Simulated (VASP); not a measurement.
# NbCo2 (Fd-3m) in VASP: notebook

NbCo2 is run at these levels: PBEsol; tasks: single point.

All numbers are computed with VASP 6.6.1; they aren't measurements. Logs are shortened: lines on timing, memory, paths and dates and some standing lists are left out, and cuts for length are marked.

## Step 1: The cell of the first run

Symmetry: Fd-3m, No. 227, cubic system. The conventional cell has a = 6.510 Å, b = 6.510 Å, c = 6.510 Å, α = 90.00°, β = 90.00°, γ = 90.00°. Within 3.6 Å of Nb (site symmetry -43m) lie 12 Co at 2.70 Å and 4 Nb at 2.82 Å. Within 3.0 Å of Co (site symmetry -3m) lie 6 Co at 2.30 Å and 6 Nb at 2.70 Å.

## Step 2: Single point, PBEsol (11.49 Å³/atom)

INCAR

```
SYSTEM = NbCo2
PREC = Accurate
ENCUT = 520
EDIFF = 1E-6
ISMEAR = 0
SIGMA = 0.1
LREAL = .FALSE.
LASPH = .TRUE.
NELM = 100
ALGO = Fast
ISIF = 2
LWAVE = .FALSE.
LCHARG = .FALSE.
GGA = PS
NBANDS = 40
```

KPOINTS

```
Automatic mesh
0
G
  10 10 10
  0 0 0
```

POSCAR

```
NbCo2
1.0
    0.0000000000      3.2548301748      3.2548301748
    3.2548301748      0.0000000000      3.2548301748
    3.2548301748      3.2548301748      0.0000000000
Nb Co
2 4
Direct
    0.5000000000      0.5000000000      0.5000000000
    0.7500000000      0.7500000000      0.7500000000
    0.1250000000      0.1250000000      0.1250000000
    0.6250000000      0.1250000000      0.1250000000
    0.1250000000      0.1250000000      0.6250000000
    0.1250000000      0.6250000000      0.1250000000
```

Potentials or basis: VASP PAW PBE potentials, release 64 (Nb_sv, Co).

Launch:

```sh
$ cat potpaw_PBE.64/Nb_sv/POTCAR potpaw_PBE.64/Co/POTCAR > POTCAR
$ mpirun -np 1 vasp_std > vasp.out
```

OUTCAR:

```text
SYSTEM = NbCo2
   PREC = Accurate
   ENCUT = 520
   EDIFF = 1E-6
   ISMEAR = 0
   LREAL = .FALSE.
   LASPH = .TRUE.
   NELM = 100
   ISIF = 2
   GGA = PS

 ion  position               nearest neighbor table
   1  0.500  0.500  0.500-   5 2.70   6 2.70   4 2.70   5 2.70   3 2.70   4 2.70   6 2.70   4 2.70
                             5 2.70   6 2.70   3 2.70   3 2.70   2 2.82   2 2.82   2 2.82   2 2.82
   2  0.750  0.750  0.750-   4 2.70   5 2.70   6 2.70   3 2.70   4 2.70   6 2.70   4 2.70   5 2.70
                             5 2.70   6 2.70   3 2.70   3 2.70   1 2.82   1 2.82   1 2.82   1 2.82
   3  0.125  0.125  0.125-   4 2.30   5 2.30   6 2.30   5 2.30   6 2.30   4 2.30   1 2.70   2 2.70
                             1 2.70   2 2.70   1 2.70   2 2.70
   4  0.625  0.125  0.125-   3 2.30   5 2.30   6 2.30   3 2.30   5 2.30   6 2.30   2 2.70   1 2.70
                             1 2.70   2 2.70   2 2.70   1 2.70
   5  0.125  0.125  0.625-   3 2.30   3 2.30   4 2.30   6 2.30   6 2.30   4 2.30   1 2.70   2 2.70
                             1 2.70   2 2.70   1 2.70   2 2.70
   6  0.125  0.625  0.125-   3 2.30   5 2.30   3 2.30   4 2.30   5 2.30   4 2.30   2 2.70   1 2.70
                             2 2.70   2 2.70   1 2.70   1 2.70

  LATTYP: Found a face centered cubic cell.
 ALAT       =     6.5096603496

  Lattice vectors:

 A1 = (   0.0000000000,   3.2548301748,   3.2548301748)
 A2 = (   3.2548301748,   0.0000000000,   3.2548301748)
 A3 = (   3.2548301748,   3.2548301748,   0.0000000000)

Analysis of symmetry for initial positions (statically):
=====================================================================
 Subroutine PRICEL returns:
 Original cell was already a primitive cell.

 Routine SETGRP: Setting up the symmetry group for a
 face centered cubic supercell.

 Subroutine GETGRP returns: Found 48 space group operations
 (whereof 24 operations were pure point group operations)
 out of a pool of 48 trial point group operations.

The static configuration has the point symmetry T_d .
 The point group associated with its full space group is O_h .

Analysis of symmetry for dynamics (positions and initial velocities):
=====================================================================
 Subroutine PRICEL returns:
 Original cell was already a primitive cell.

 Routine SETGRP: Setting up the symmetry group for a
 face centered cubic supercell.

 Subroutine GETGRP returns: Found 48 space group operations
 (whereof 24 operations were pure point group operations)
 out of a pool of 48 trial point group operations.

The dynamic configuration has the point symmetry T_d .
 The point group associated with its full space group is O_h .

 Subroutine INISYM returns: Found 48 space group operations
 (whereof 24 operations are pure point group operations),
 and found     1 'primitive' translations

----------------------------------------------------------------------------------------

                                     Primitive cell

  volume of cell :      68.9628

  direct lattice vectors                    reciprocal lattice vectors
     0.000000000  3.254830175  3.254830175    -0.153617846  0.153617846  0.153617846
     3.254830175  0.000000000  3.254830175     0.153617846 -0.153617846  0.153617846
     3.254830175  3.254830175  0.000000000     0.153617846  0.153617846 -0.153617846

  length of vectors
     4.603024976  4.603024976  4.603024976     0.266073914  0.266073914  0.266073914

  position of ions in fractional coordinates (direct lattice)
     0.500000000  0.500000000  0.500000000
     0.750000000  0.750000000  0.750000000
     0.125000000  0.125000000  0.125000000
     0.625000000  0.125000000  0.125000000
     0.125000000  0.125000000  0.625000000
     0.125000000  0.625000000  0.125000000

  ion indices of the primitive-cell ions
   primitive index   ion index
                 1           1
                 2           2
                 3           3
                 4           4
                 5           5
                 6           6

----------------------------------------------------------------------------------------

 KPOINTS: Automatic mesh

Automatic generation of k-mesh.
 Grid dimensions read from file:
 generate k-points for:   10   10   10

 Generating k-lattice:

  Cartesian coordinates                     Fractional coordinates (reciprocal lattice)
    -0.015361785  0.015361785  0.015361785     0.100000000  0.000000000  0.000000000
     0.015361785 -0.015361785  0.015361785     0.000000000  0.100000000  0.000000000
     0.015361785  0.015361785 -0.015361785     0.000000000  0.000000000  0.100000000

  Length of vectors
     0.026607391  0.026607391  0.026607391

  Shift w.r.t. Gamma in fractional coordinates (k-lattice)
     0.000000000  0.000000000  0.000000000

 Subroutine IBZKPT returns following result:
 ===========================================

 Found     47 irreducible k-points:

 Following reciprocal coordinates:
            Coordinates               Weight
  0.000000  0.000000  0.000000      1.000000
  0.100000  0.000000  0.000000      8.000000
  0.200000  0.000000  0.000000      8.000000
  0.300000  0.000000  0.000000      8.000000
  0.400000  0.000000  0.000000      8.000000
  0.500000  0.000000  0.000000      4.000000
[... 16 lines left out ...]
  0.300000  0.300000  0.000000      6.000000
  0.400000  0.300000  0.000000     24.000000
 [... further k-points ...]
   k-points           NKPTS =     47   k-points in BZ     NKDIM =     47   number of bands    NBANDS=     40
   number of dos      NEDOS =    301   number of ions     NIONS =      6
   total plane-waves  NPLWV =  46656
   dimension x,y,z NGX =    36 NGY =   36 NGZ =   36
   dimension x,y,z NGXF=    72 NGYF=   72 NGZF=   72
   ions per type =               2   4
   NGX,Y,Z   is equivalent  to a cutoff of  13.00, 13.00, 13.00 a.u.
   NGXF,Y,Z  is equivalent  to a cutoff of  26.00, 26.00, 26.00 a.u.
 SYSTEM =  NbCo2
   PREC   = accura    normal or accurate (medium, high low for compatibility)
   ISTART =      0    job   : 0-new  1-cont  2-samecut
   ICHARG =      2    charge: 1-file 2-atom 10-const
   ISPIN  =      1    spin polarized calculation?
   LNONCOLLINEAR =      F non collinear calculations
   LSORBIT =      F    spin-orbit coupling
   LASPH  =      T    aspherical Exc in radial PAW
   ENCUT  =  520.0 eV  38.22 Ry    6.18 a.u.   8.56  8.56  8.56*2*pi/ulx,y,z
   NELM   =    100;   NELMIN=  2; NELMDL= -5     # of ELM steps
   EDIFF  = 0.1E-05   stopping-criterion for ELM
   LREAL  =      F    real-space projection
   EDIFFG = 0.1E-04   stopping-criterion for IOM
   NSW    =      0    number of steps for IOM
   IBRION =     -1    ionic relax: 0-MD 1-quasi-New 2-CG
   NFREE  =      0    steps in history (QN), initial steepest desc. (CG)
   ISIF   =      2    stress and relaxation
   ISYM   =      2    0-nonsym 1-usesym 2-fastsym
   POTIM  = 0.5000    time-step for ionic-motion
   TEBEG  =    0.0;   TEEND  =   0.0 temperature during run
   PSTRESS=    0.0 pullay stress
   NELECT =      62.0000    total number of electrons
   NUPDOWN=      -1.0000    fix difference up-down
   EMIN   =  10.00;   EMAX   =-10.00  energy-range for DOS
   EFERMI =   0.00;   METHOD = LEGACY
   ISMEAR =     0;   SIGMA  =   0.10  broadening in eV -4-tet -1-fermi 0-gaus
   EFERMI_NEDOS =   21; number of points for ismear=-14 and -15
   IALGO  =     68    algorithm
   IMIX   =      4    mixing-type and parameters
     AMIX     =   0.40;   BMIX     =  1.00
     AMIX_MAG =   1.60;   BMIX_MAG =  1.00
  volume/ion in A,a.u.               =      11.49        77.56
  Fermi-wavevector in a.u.,A,eV,Ry     =   1.580036  2.985836 33.967144  2.496515
  Thomas-Fermi vector in A             =   2.680325
   LORBIT       =      0    0 simple, 1 ext, 2 COOP (PROOUT), +10 PAW based schemes
   GGA     = PS    functional components
   LHFCALC =     F    Hartree Fock is set to
   AEXX    =    0.0000 exact exchange contribution
   IVDW    =     0    specifies the selected vdW correction
   LEPSILON=     F    determine dielectric tensor
   LRPA    =     F    only Hartree local field effects (RPA)
 non-spin polarized calculation
 RMM-DIIS sequential band-by-band and
 Gauss-broadening in eV      SIGMA  =   0.10
  energy-cutoff  :      520.00
  volume of cell :       68.96
 maximum number of plane-waves:      1875
 NGX is ok and might be reduce to    36
   NGX = 17   NGY = 17   NGZ = 17

 number of electron      62.0000009 magnetization

 Free energy of the ion-electron system (eV)
  ---------------------------------------------------
  ext. energy  EPLUGINS =         0.00000000
  ---------------------------------------------------
  free energy    TOTEN  =       -53.85998166 eV

  energy without entropy =      -53.82166779  energy(sigma->0) =      -53.84082472

 E-fermi :  12.8804     XC(G=0): -13.9870

 val. band max:       12.8765216215   @ k =   0.5000   0.3000   0.0000
 cond. band min:      12.8862835938   @ k =  -0.4000   0.4000   0.0000
 fundamental gap:      0.0097619723
 Fermi energy:        12.8803654519

 k-point     1 :       0.0000    0.0000    0.0000
  band No.  band energies     occupation
      1     -41.9610      2.00000
      2     -41.7079      2.00000
      3     -18.2713      2.00000
      4     -18.2713      2.00000
      5     -18.2713      2.00000
      6     -17.7255      2.00000
[... 32 lines left out ...]
     39      16.6580      0.00000
     40      16.6582      0.00000

 k-point     2 :       0.1000    0.0000    0.0000
  band No.  band energies     occupation
      1     -41.9564      2.00000
      2     -41.7126      2.00000
      3     -18.2772      2.00000
      4     -18.2772      2.00000
      5     -18.2696      2.00000
      6     -17.7289      2.00000
[... 32 lines left out ...]
     39      16.5939      0.00000
     40      16.5939      0.00000

 k-point     3 :       0.2000    0.0000    0.0000
  band No.  band energies     occupation
      1     -41.9432      2.00000
      2     -41.7258      2.00000
      3     -18.2920      2.00000
      4     -18.2920      2.00000
      5     -18.2674      2.00000
      6     -17.7350      2.00000
[... 853 lines left out ...]
  band No.  band energies     occupation
      1     -41.9086      2.00000
      2     -41.7606      2.00000
      3     -18.3547      2.00000
      4     -18.3547      2.00000
      5     -18.1561      2.00000
      6     -17.8522      2.00000
[... 32 lines left out ...]
     39      16.1219      0.00000
     40      16.4486      0.00000

 k-point    24 :       0.4000    0.3000    0.0000
  band No.  band energies     occupation
      1     -41.8904      2.00000
      2     -41.7789      2.00000
      3     -18.3747      2.00000
      4     -18.3679      2.00000
      5     -18.1241      2.00000
      6     -17.8847      2.00000
[... 32 lines left out ...]
     39      16.0407      0.00000
     40      16.6381      0.00000

 [... further k-points ...]
[... 5 lines left out ...]
  --------------------------------------------------------------------------------------
  -------------------------------------------------------------------------------------
  Total        7.4183659      7.4183659      7.4183659     -0.0000000     -0.0000000     -0.0000000
  in kB      172.3470425    172.3470425    172.3470425     -0.0000000     -0.0000000     -0.0000000
  external PRESSURE =     172.3470425 kB  Pullay stress =       0.0000000 kB

 VOLUME and BASIS-vectors are now :
 -----------------------------------------------------------------------------
  energy-cutoff  :      520.00
  volume of cell :       68.96
      direct lattice vectors                 reciprocal lattice vectors
     0.000000000  3.254830175  3.254830175    -0.153617846  0.153617846  0.153617846
     3.254830175  0.000000000  3.254830175     0.153617846 -0.153617846  0.153617846
     3.254830175  3.254830175  0.000000000     0.153617846  0.153617846 -0.153617846

 POSITION                                       TOTAL-FORCE (eV/Angst)
 -----------------------------------------------------------------------------------
      3.25483      3.25483      3.25483        -0.000000      0.000000     -0.000000
      4.88225      4.88225      4.88225         0.000000      0.000000      0.000000
      0.81371      0.81371      0.81371        -0.000000     -0.000000      0.000000
      0.81371      2.44112      2.44112        -0.000000     -0.000000      0.000000
      2.44112      2.44112      0.81371        -0.000000     -0.000000      0.000000
      2.44112      0.81371      2.44112        -0.000000     -0.000000      0.000000
 -----------------------------------------------------------------------------------
    total drift:                                0.000000      0.000000      0.000000

  FREE ENERGIE OF THE ION-ELECTRON SYSTEM (eV)
  ---------------------------------------------------
  free  energy   TOTEN  =       -53.8599816564 eV

  energy  without entropy=      -53.8216677857  energy(sigma->0) =      -53.84082472
```

Run time: 2.3 min. Hardware: 1 thread of Intel Xeon 6975P-C (Granite Rapids), shared host; peak memory 0.27 GiB.

Results:

```
Free energy            : -53.8600 eV
Pressure               : 17.2 GPa
Band gap on the k mesh : zero (bands 31 and 32 overlap by 0.58 eV)
```

Caveat: the cell stands under pressure; the PAW data sets were made with another functional, which shifts forces and pressure a little; the run has no spin polarisation. Spin polarisation is off, so any magnetic state and its effect on volume and gap are missing.

(Part 1 of 2 ends here.)
